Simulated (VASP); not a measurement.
# TlIn (P1) in VASP: notebook

The runs below take TlIn through single point, with r2SCAN.

Everything below comes from runs of VASP 6.6.1. Logs are shortened: lines on timing, memory, paths and dates and some standing lists are left out, and cuts for length are marked.

## Step 1: The cell of the first run

The typed cell holds 2 atoms: a = 5.995 Å, b = 5.926 Å, c = 5.996 Å, α = 33.25°, β = 33.43°, γ = 33.08°.

## Step 2: Single point, r2SCAN

POSCAR

```
TlIn
1.0
    1.7575800000      0.9752500000      5.6479300000
   -1.6369700000      0.9540100000      5.6147700000
    0.0419100000     -2.0162200000      5.6467200000
Tl In
1 1
Direct
    0.5135200000      0.4211200000      0.5813800000
    0.9580300000      0.0097700000      0.9881700000
```

INCAR.step1

```
ALGO     = Normal         # electronic algorithm
EDIFF    = 1E-4           # SCF threshold, eV
ENCUT    = 520            # plane-wave cutoff, eV
GGA      = PE             # functional
ISMEAR   = -1             # smearing method
LASPH    = True           # aspherical terms in the spheres
LCHARG   = False          # write CHGCAR
LREAL    = False          # projectors in reciprocal space
LWAVE    = True           # write WAVECAR
NBANDS   = 20             # bands
NELM     = 60             # most SCF steps
PREC     = Accurate       # precision mode
SIGMA    = 0.1            # smearing width, eV
```

INCAR.step2

```
ALGO     = Normal         # electronic algorithm
EDIFF    = 1E-6           # SCF threshold, eV
ENCUT    = 520            # plane-wave cutoff, eV
ISIF     = 2              # what is computed and relaxed
ISMEAR   = -1             # smearing method
ISTART   = 1            
LASPH    = True           # aspherical terms in the spheres
LCHARG   = False          # write CHGCAR
LMIXTAU  = True         
LREAL    = False          # projectors in reciprocal space
LWAVE    = False          # write WAVECAR
METAGGA  = R2SCAN         # meta-GGA
NBANDS   = 20             # bands
NELM     = 60             # most SCF steps
PREC     = Accurate       # precision mode
SIGMA    = 0.1            # smearing width, eV
```

KPOINTS

```
k-points
0
Gamma
  5 5 5
```

Potentials or basis: VASP PAW PBE potentials, release 64 (Tl_d, In_d).

Started as:

```
cat potpaw_PBE.64/Tl_d/POTCAR potpaw_PBE.64/In_d/POTCAR > POTCAR
cp INCAR.step1 INCAR
mpirun -np 1 vasp_std > vasp.out
cp INCAR.step2 INCAR
mpirun -np 1 vasp_std > vasp.out
```

OUTCAR:

```text
EDIFF = 1E-6
   ENCUT = 520
   ISIF = 2
   ISMEAR = -1
   ISTART = 1
   LASPH = True
   LREAL = False
   METAGGA = R2SCAN
   NELM = 60
   PREC = Accurate

 ion  position               nearest neighbor table
   1  0.514  0.421  0.581-   2 3.00   2 3.23   2 3.31   2 3.62   2 3.67   2 3.93
   2  0.958  0.010  0.988-   1 3.00   1 3.23   1 3.31   1 3.62   1 3.67   1 3.93

  LATTYP: Found a triclinic cell.
 ALAT       =     3.3947784060
 B/A-ratio  =     1.0050807835
 C/A-ratio  =     1.7659298856
 COS(alpha) =     0.0114642705
 COS(beta)  =     0.3033778524
 COS(gamma) =     0.4866595751

  Lattice vectors:

 A1 = (  -3.3945500000,  -0.0212400000,  -0.0331600000)
 A2 = (  -1.6788800000,   2.9702300000,  -0.0319500000)
 A3 = (  -1.7575800000,  -0.9752500000,  -5.6479300000)

Analysis of symmetry for initial positions (statically):
=====================================================================
 Subroutine PRICEL returns:
 Original cell was already a primitive cell.

 Routine SETGRP: Setting up the symmetry group for a
 triclinic supercell.

 Subroutine GETGRP returns: Found  1 space group operations
 (whereof  1 operations were pure point group operations)
 out of a pool of  2 trial point group operations.

The static configuration has the point symmetry C_1 .

Analysis of symmetry for dynamics (positions and initial velocities):
=====================================================================
 Subroutine PRICEL returns:
 Original cell was already a primitive cell.

 Routine SETGRP: Setting up the symmetry group for a
 triclinic supercell.

 Subroutine GETGRP returns: Found  1 space group operations
 (whereof  1 operations were pure point group operations)
 out of a pool of  2 trial point group operations.

The dynamic configuration has the point symmetry C_1 .

 Subroutine INISYM returns: Found  1 space group operations
 (whereof  1 operations are pure point group operations),
 and found     1 'primitive' translations

----------------------------------------------------------------------------------------

                                     Primitive cell

  volume of cell :      57.0244

  direct lattice vectors                    reciprocal lattice vectors
     1.757580000  0.975250000  5.647930000     0.292991234  0.166224145  0.057177474
    -1.636970000  0.954010000  5.614770000    -0.296266925  0.169889792  0.062859809
     0.041910000 -2.016220000  5.646720000     0.001536584 -0.335188294  0.057400094

  length of vectors
     5.994940642  5.925828888  5.996027543     0.341677616  0.347257812  0.340071058

  position of ions in fractional coordinates (direct lattice)
     0.513520000  0.421120000  0.581380000
     0.958030000  0.009770000  0.988170000

  ion indices of the primitive-cell ions
   primitive index   ion index
                 1           1
                 2           2

----------------------------------------------------------------------------------------

 KPOINTS: k-points

Automatic generation of k-mesh.
 Grid dimensions read from file:
 generate k-points for:    5    5    5

 Generating k-lattice:

  Cartesian coordinates                     Fractional coordinates (reciprocal lattice)
     0.058598247  0.033244829  0.011435495     0.200000000  0.000000000  0.000000000
    -0.059253385  0.033977958  0.012571962     0.000000000  0.200000000 -0.000000000
     0.000307317 -0.067037659  0.011480019    -0.000000000 -0.000000000  0.200000000

  Length of vectors
     0.068335523  0.069451562  0.068014212

  Shift w.r.t. Gamma in fractional coordinates (k-lattice)
     0.000000000  0.000000000  0.000000000

 Subroutine IBZKPT returns following result:
 ===========================================

 Found     63 irreducible k-points:

 Following reciprocal coordinates:
            Coordinates               Weight
  0.000000  0.000000  0.000000      1.000000
  0.200000  0.000000  0.000000      2.000000
  0.400000  0.000000  0.000000      2.000000
  0.000000  0.200000  0.000000      2.000000
  0.200000  0.200000  0.000000      2.000000
  0.400000  0.200000  0.000000      2.000000
[... 16 lines left out ...]
 -0.200000  0.200000  0.200000      2.000000
 -0.000000  0.400000  0.200000      2.000000
 [... further k-points ...]
   k-points           NKPTS =     63   k-points in BZ     NKDIM =     63   number of bands    NBANDS=     20
   number of dos      NEDOS =    301   number of ions     NIONS =      2
   total plane-waves  NPLWV = 110592
   dimension x,y,z NGX =    48 NGY =   48 NGZ =   48
   dimension x,y,z NGXF=    96 NGYF=   96 NGZF=   96
   ions per type =               1   1
   NGX,Y,Z   is equivalent  to a cutoff of  13.31, 13.47, 13.31 a.u.
   NGXF,Y,Z  is equivalent  to a cutoff of  26.62, 26.93, 26.62 a.u.
 SYSTEM =  unknown system
   PREC   = accura    normal or accurate (medium, high low for compatibility)
   ISTART =      1    job   : 0-new  1-cont  2-samecut
   ICHARG =      0    charge: 1-file 2-atom 10-const
   ISPIN  =      1    spin polarized calculation?
   LNONCOLLINEAR =      F non collinear calculations
   LSORBIT =      F    spin-orbit coupling
   LASPH  =      T    aspherical Exc in radial PAW
   ENCUT  =  520.0 eV  38.22 Ry    6.18 a.u.  11.15 11.02 11.15*2*pi/ulx,y,z
   NELM   =     60;   NELMIN=  2; NELMDL=  0     # of ELM steps
   EDIFF  = 0.1E-05   stopping-criterion for ELM
   LREAL  =      F    real-space projection
   EDIFFG = 0.1E-04   stopping-criterion for IOM
   NSW    =      0    number of steps for IOM
[... 5 lines left out ...]
   TEBEG  =    0.0;   TEEND  =   0.0 temperature during run
   PSTRESS=    0.0 pullay stress
   NELECT =      26.0000    total number of electrons
   NUPDOWN=      -1.0000    fix difference up-down
   EMIN   =  10.00;   EMAX   =-10.00  energy-range for DOS
   EFERMI =   0.00;   METHOD = LEGACY
   ISMEAR =    -1;   SIGMA  =   0.10  broadening in eV -4-tet -1-fermi 0-gaus
   EFERMI_NEDOS =   21; number of points for ismear=-14 and -15
   IALGO  =     38    algorithm
   IMIX   =      4    mixing-type and parameters
     AMIX     =   0.40;   BMIX     =  1.00
     AMIX_MAG =   1.60;   BMIX_MAG =  1.00
  volume/ion in A,a.u.               =      28.51       192.41
  Fermi-wavevector in a.u.,A,eV,Ry     =   1.260025  2.381102 21.601463  1.587663
  Thomas-Fermi vector in A             =   2.393555
   LORBIT       =      0    0 simple, 1 ext, 2 COOP (PROOUT), +10 PAW based schemes
   METAGGA = R2SCAN    functional components
   LHFCALC =     F    Hartree Fock is set to
   AEXX    =    0.0000 exact exchange contribution
   IVDW    =     0    specifies the selected vdW correction
   LEPSILON=     F    determine dielectric tensor
   LRPA    =     F    only Hartree local field effects (RPA)
 non-spin polarized calculation
  energy-cutoff  :      520.00
  volume of cell :       57.02
 maximum number of plane-waves:      1555
 NGX is ok and might be reduce to    48
   NGX = 23   NGY = 21   NGZ = 23

 number of electron      26.0000002 magnetization

 Free energy of the ion-electron system (eV)
  ---------------------------------------------------
  ext. energy  EPLUGINS =         0.00000000
  ---------------------------------------------------
  free energy    TOTEN  =       -75.55189598 eV

  energy without entropy =      -75.51308186  energy(sigma->0) =      -75.53248892

 E-fermi :   6.8010     XC(G=0): -10.6877

 val. band max:        6.7934109333   @ k =  -0.4000   0.2000   0.4000
 cond. band min:       6.8036855553   @ k =   0.2000  -0.4000   0.4000
 fundamental gap:      0.0102746220
 Fermi energy:         6.8009529928

 k-point     1 :       0.0000    0.0000    0.0000
  band No.  band energies     occupation
      1      -8.6982      2.00000
      2      -8.6356      2.00000
      3      -8.6066      2.00000
      4      -8.4957      2.00000
      5      -8.4907      2.00000
      6      -5.7774      2.00000
[... 12 lines left out ...]
     19      17.7646      0.00000
     20      18.3971      0.00000

 k-point     2 :       0.2000    0.0000    0.0000
  band No.  band energies     occupation
      1      -8.6814      2.00000
      2      -8.6073      2.00000
      3      -8.5482      2.00000
      4      -8.5332      2.00000
      5      -8.5029      2.00000
      6      -5.7445      2.00000
[... 12 lines left out ...]
     19      16.6200      0.00000
     20      18.1076      0.00000

 k-point     3 :       0.4000    0.0000    0.0000
  band No.  band energies     occupation
      1      -8.7348      2.00000
      2      -8.6365      2.00000
      3      -8.5305      2.00000
      4      -8.4992      2.00000
      5      -8.3858      2.00000
      6      -5.8693      2.00000
[... 12 lines left out ...]
     19      15.2610      0.00000
     20      16.5657      0.00000

 k-point     4 :       0.0000    0.2000    0.0000
  band No.  band energies     occupation
      1      -8.6764      2.00000
      2      -8.5962      2.00000
      3      -8.5533      2.00000
      4      -8.5420      2.00000
      5      -8.5021      2.00000
      6      -5.7238      2.00000
[... 12 lines left out ...]
     19      16.2281      0.00000
     20      18.0370      0.00000

 k-point     5 :       0.2000    0.2000    0.0000
  band No.  band energies     occupation
      1      -8.6840      2.00000
      2      -8.6146      2.00000
      3      -8.5470      2.00000
      4      -8.5287      2.00000
      5      -8.5035      2.00000
      6      -5.7525      2.00000
[... 12 lines left out ...]
     19      16.9064      0.00000
     20      18.1613      0.00000
[... 353 lines left out ...]
      6      -5.7422      2.00000
[... 12 lines left out ...]
     19      16.4308      0.00000
     20      17.1028      0.00000

 k-point    22 :      -0.4000    0.2000    0.2000
  band No.  band energies     occupation
      1      -8.7359      2.00000
      2      -8.6417      2.00000
      3      -8.5308      2.00000
      4      -8.5004      2.00000
      5      -8.3857      2.00000
      6      -5.8686      2.00000
[... 12 lines left out ...]
     19      15.3466      0.00000
     20      16.4806      0.00000

 k-point    23 :      -0.2000    0.2000    0.2000
  band No.  band energies     occupation
      1      -8.7351      2.00000
      2      -8.6422      2.00000
      3      -8.5320      2.00000
      4      -8.5029      2.00000
      5      -8.3859      2.00000
      6      -5.8683      2.00000
[... 12 lines left out ...]
     19      15.5293      0.00000
     20      17.1855      0.00000

 k-point    24 :      -0.0000    0.4000    0.2000
  band No.  band energies     occupation
      1      -8.6447      2.00000
      2      -8.6169      2.00000
      3      -8.5947      2.00000
      4      -8.5317      2.00000
      5      -8.4227      2.00000
      6      -5.6769      2.00000
[... 12 lines left out ...]
     19      17.4860      0.00000
     20      18.8944      0.00000

 [... further k-points ...]

------------------------ aborting loop because EDIFF is reached ----------------------------------------

  FORCE on cell =-STRESS in cart. coord.  units (eV):
  Direction    XX          YY          ZZ          XY          YZ          ZX
  --------------------------------------------------------------------------------------
  -------------------------------------------------------------------------------------
  Total        0.4496958      0.2880321      1.0400924     -0.0232889     -0.1638173      0.2163867
  in kB       12.6348163      8.0926544     29.2228141     -0.6543343     -4.6026707      6.0796783
  external PRESSURE =      16.6500949 kB  Pullay stress =       0.0000000 kB

 VOLUME and BASIS-vectors are now :
 -----------------------------------------------------------------------------
  energy-cutoff  :      520.00
  volume of cell :       57.02
      direct lattice vectors                 reciprocal lattice vectors
     1.757580000  0.975250000  5.647930000     0.292991234  0.166224145  0.057177474
    -1.636970000  0.954010000  5.614770000    -0.296266925  0.169889792  0.062859809
     0.041910000 -2.016220000  5.646720000     0.001536584 -0.335188294  0.057400094

 POSITION                                       TOTAL-FORCE (eV/Angst)
 -----------------------------------------------------------------------------------
      0.23756     -0.26963      8.54771        -0.096871      0.060246     -1.094334
      1.70924     -1.04873     11.04566         0.096871     -0.060246      1.094334
 -----------------------------------------------------------------------------------
    total drift:                               -0.000002      0.000021     -0.000451

  FREE ENERGIE OF THE ION-ELECTRON SYSTEM (eV)
  ---------------------------------------------------
  free  energy   TOTEN  =       -75.5518959784 eV

  energy  without entropy=      -75.5130818604  energy(sigma->0) =      -75.53248892
```

It took 9 min on 1 thread of Intel Xeon Platinum 8259CL at 2.50GHz (Skylake/Cascade Lake), shared host; peak memory 0.39 GiB.

Results:

```
Free energy            : -75.5519 eV
Pressure               : 1.7 GPa
Largest force          : 1.100 eV/Å
Band gap on the k mesh : zero (bands 13 and 14 overlap by 3.83 eV)
```

Forces on the atoms (eV/Å):
```
Tl  -0.097  0.060 -1.094
In   0.097 -0.060  1.094
```

Stress tensor (GPa, compression positive):
```
 1.26 -0.07  0.61
-0.07  0.81 -0.46
 0.61 -0.46  2.92
```

Caveat: the k points lie up to 0.44 Å⁻¹ apart, too coarse for converged energies and pressures of a metal; the PAW data sets were made with another functional, which shifts forces and pressure a little; spin-orbit coupling is left out, which moves the levels of the heavy elements.

[end of part 1 of 2]
